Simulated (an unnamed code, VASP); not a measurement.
# Cross-check of AlP between VASP and the unnamed code, part 2 of 2

Aim: how closely do two programs agree when they are given the same cell, functional and k mesh? The structure shown is the start of the unnamed-code relaxation below; VASP solves that cell, so the two are compared at the walk's first step.

VASP 6.6.1 and the unnamed code.

So far. Step 6 (VASP: single point, PBE, start cell, pair 2): The run ends at a pressure of 6.08 GPa, with forces up to 0.13 eV/Å.

**7. Differences**

Forces (eV/Å; atoms numbered as in POSCAR):

| atom | unnamed code x, y, z | VASP x, y, z |
| --- | --- | --- |
| Al1 | -0.076, -0.076, -0.076 | -0.076, -0.076, -0.076 |
| P2 | 0.077, 0.077, 0.077 | 0.076, 0.076, 0.076 |

The forces differ by 0.8 meV/Å r.m.s., which is 1.0 % of the r.m.s. force of 0.076 eV/Å (both taken over all components).

**8. The unnamed code: relaxation, PBE**

The two programs are compared at the cell with which this relaxation starts, whose forces are those of its first step. The cell compared in this pair holds 40.93 Å³, against 39.11 Å³ for the pair before.

The structure compared here is the start of the unnamed-code relaxation; VASP solves that cell, so the two are compared at the walk's first step.

Contents of input.yaml:

```yaml
crystal:
  lattice:
    - [0.0183571902, 2.7443999423, 2.7443999423]
    - [2.7443999423, 0.0183571902, 2.7443999423]
    - [2.7443999423, 2.7443999423, 0.0183571902]
  atoms:
    - { symbol: Al, position: [0.0, 0.0, 0.0] }
    - { symbol: P, position: [0.75, 0.75, 0.75] }
  conventional_axes: [[-1, 1, 0], [0, -1, 1], [1, 1, 1]]
kpoints:
  mp_grid: { grid: [12, 12, 12] }
hamiltonian:
  xc: pbe
  pseudopotentials: { kind: paw, paw: { folder: soft_1 } }
scf:
  occupations: { method: fixed }
output:
  forces: true
  stress: true
  eigenvalues: true
relax:
  adjacent_minimum: "off"
  f_tol: 0.001
  max_steps: 60
  cell: { stress_tol: 0.01, fix: [a, b, gamma] }
```

The run is started by

```bash
$ dft run input.yaml --threads 4 --pin off --max-ram 10240MiB --backend cpu --events-out ev --progress --plain --runs-dir out
```

Numbers of over 12 decimals in the logs are rounded to 6 here.

What it wrote:

```text
[...]
Crystal: 2 atoms, lattice volume = 40.925 Å³
Basis set: ecut = 420 eV, 833 PW (Γ), exchange–correlation on 54×54×54 points (8 copies of the dense FFT grid, shifted against one another)
Bands: 8, of which v1, the nominal top of the filled ones, is band 4 counted from 1 (3 counted from 0)
Symmetry: 6 space group operations
[...]
k-points: 189 of 1728 (time reversal used)
[...]
--- Band table (eV; the first three rows and the last of 189) ---
[...]
--- Relaxed structure (4 steps of the walk, 4 accepted, 1 SCFs on fresh bases) ---
[...]
cell:  # Å, volume = 41.1421 Å³
    - [0.028076, 2.754119, 2.754119]
    - [2.754119, 0.028076, 2.754119]
    - [2.754119, 2.754119, 0.028076]
  atoms:
    - { symbol: Al, position: [-0.000750611, -0.000750611, -0.000750611] }
    - { symbol: P, position: [0.750751, 0.750751, 0.750751] }
[key lines of the parts left out:]
SCF converged after 4 iterations
Free energy (F): -1294.440969 eV
Fermi energy:    4.970685 eV
P = ⅓ Tr σ = 1.2658 GPa (12.658 kbar)
```

Wall time 11 s (4 threads of Arm Neoverse V1, shared host); peak memory 0.41 GiB.

**9. VASP: single point, PBE, start cell, pair 3**

The same cell, functional and mesh now go to VASP, with its own data sets.

Contents of INCAR:

```
SYSTEM = AlP
PREC = Accurate
ENCUT = 400
EDIFF = 1E-06
NELM = 120
ISMEAR = 0
SIGMA = 0.01
LREAL = .FALSE.
ALGO = Normal
GGA = PE
NBANDS = 10
LORBIT = 11
LWAVE = .FALSE.
LCHARG = .FALSE.
ISIF = 2
LASPH = .TRUE.
GGA_COMPAT = .FALSE.
EFERMI = MIDGAP
KPAR = 2
```

Contents of POSCAR:

```
AlP
1.0
    0.0183570000      2.7444000000      2.7444000000
    2.7444000000      0.0183570000      2.7444000000
    2.7444000000      2.7444000000      0.0183570000
Al P
1 1
Direct
    0.0000000000      0.0000000000      0.0000000000
    0.7500000454      0.7500000454      0.7500000454
```

Contents of KPOINTS:

```
Automatic mesh
0
Gamma
12 12 12
0 0 0
```

The projector-augmented-wave data sets are Al and P (PBE family, release 64).

The run is started by

```bash
$ mpirun -np 2 vasp_std
```

What it wrote:

```text
[... set-up lines as in an earlier step ...]
 entering main loop
       N       E                     dE             d eps       ncg     rms          rms(c)
DAV:   1     0.851384301860E+01    0.85138E+01   -0.26864E+03  3884   0.481E+02
DAV:   2    -0.100491554133E+02   -0.18563E+02   -0.17552E+02  5050   0.834E+01
DAV:   3    -0.107146349029E+02   -0.66548E+00   -0.66433E+00  4730   0.158E+01
DAV:   4    -0.107199041040E+02   -0.52692E-02   -0.52688E-02  4550   0.167E+00
[...]
DAV:  10    -0.103716296723E+02   -0.16303E-03   -0.25600E-04  4182   0.915E-02    0.133E-02
DAV:  11    -0.103716315668E+02   -0.18946E-05   -0.28145E-05  5034   0.243E-02    0.101E-02
DAV:  12    -0.103716322336E+02   -0.66676E-06   -0.13700E-06  4038   0.756E-03
   1 F= -.10371632E+02 E0= -.10371632E+02  d E =0.000000E+00
```

Hardware: 2 MPI ranks of Intel Xeon Platinum 8259CL at 2.50GHz (Skylake/Cascade Lake), shared host.

Parts of OUTCAR (step 9):

```text
  Total        0.4299189      0.4299189      0.4299189     -0.1505121     -0.1505121     -0.1505121
  in kB       16.8307822     16.8307822     16.8307822     -5.8923598     -5.8923598     -5.8923598
  external PRESSURE =      16.8307822 kB  Pullay stress =       0.0000000 kB

 POSITION                                       TOTAL-FORCE (eV/Angst)
 -----------------------------------------------------------------------------------
      0.00000      0.00000      0.00000        -0.054583     -0.054583     -0.054583
      4.13037      4.13037      4.13037         0.054583      0.054583      0.054583
 -----------------------------------------------------------------------------------
    total drift:                               -0.000004     -0.000004     -0.000004

  FREE ENERGIE OF THE ION-ELECTRON SYSTEM (eV)
  ---------------------------------------------------
  free  energy   TOTEN  =       -10.3716322336 eV

  energy  without entropy=      -10.3716322336  energy(sigma->0) =      -10.37163223

[... 1 part as in an earlier step ...]

[... 2 further parts left out ...]
[key lines of the parts left out:]
E-fermi :   5.3291
```

The run ends at a pressure of 1.68 GPa, with forces up to 0.095 eV/Å.

**10. Comparison**

Forces (eV/Å; atoms numbered as in POSCAR):

| atom | unnamed code x, y, z | VASP x, y, z |
| --- | --- | --- |
| Al1 | -0.055, -0.055, -0.055 | -0.055, -0.055, -0.055 |
| P2 | 0.055, 0.055, 0.055 | 0.055, 0.055, 0.055 |

The forces differ by 0.2 meV/Å r.m.s., which is 0.5 % of the r.m.s. force of 0.055 eV/Å (both taken over all components).

**11. Summary of results**

| Quantity | Value |
| --- | --- |
| r.m.s. force difference (single point, PBE, start cell, pair 1) | 0.68 meV/Å |
| r.m.s. force difference (single point, PBE, start cell, pair 2) | 0.75 meV/Å |
| r.m.s. force difference (single point, PBE, start cell, pair 3) | 0.25 meV/Å |

What this shows: The r.m.s. force difference is 0.75 meV/Å (single point, PBE, start cell, pair 2), within the 12 meV/Å picked in this series as the mark of a large difference. 11 further pairs of this series are not shown here. Such differences can come from data sets, numerical settings and the points named under the comparisons, not from the functional's error against experiment.

[Lines on the potential files, build, host, timing and source positions are cut from VASP's logs without a mark.]

[Logs are printed without paths, hosts, clocks, repeated set-up lines and the standing remarks that a program may print on its own settings, such as how far it seeks lower states.]

[Hosts, paths, dates, database ids (printed as entryN), source tags and the programs' standing remarks are cut or masked in the printed files.]

[VASP runs that did not converge can be left out without a line of their own.]
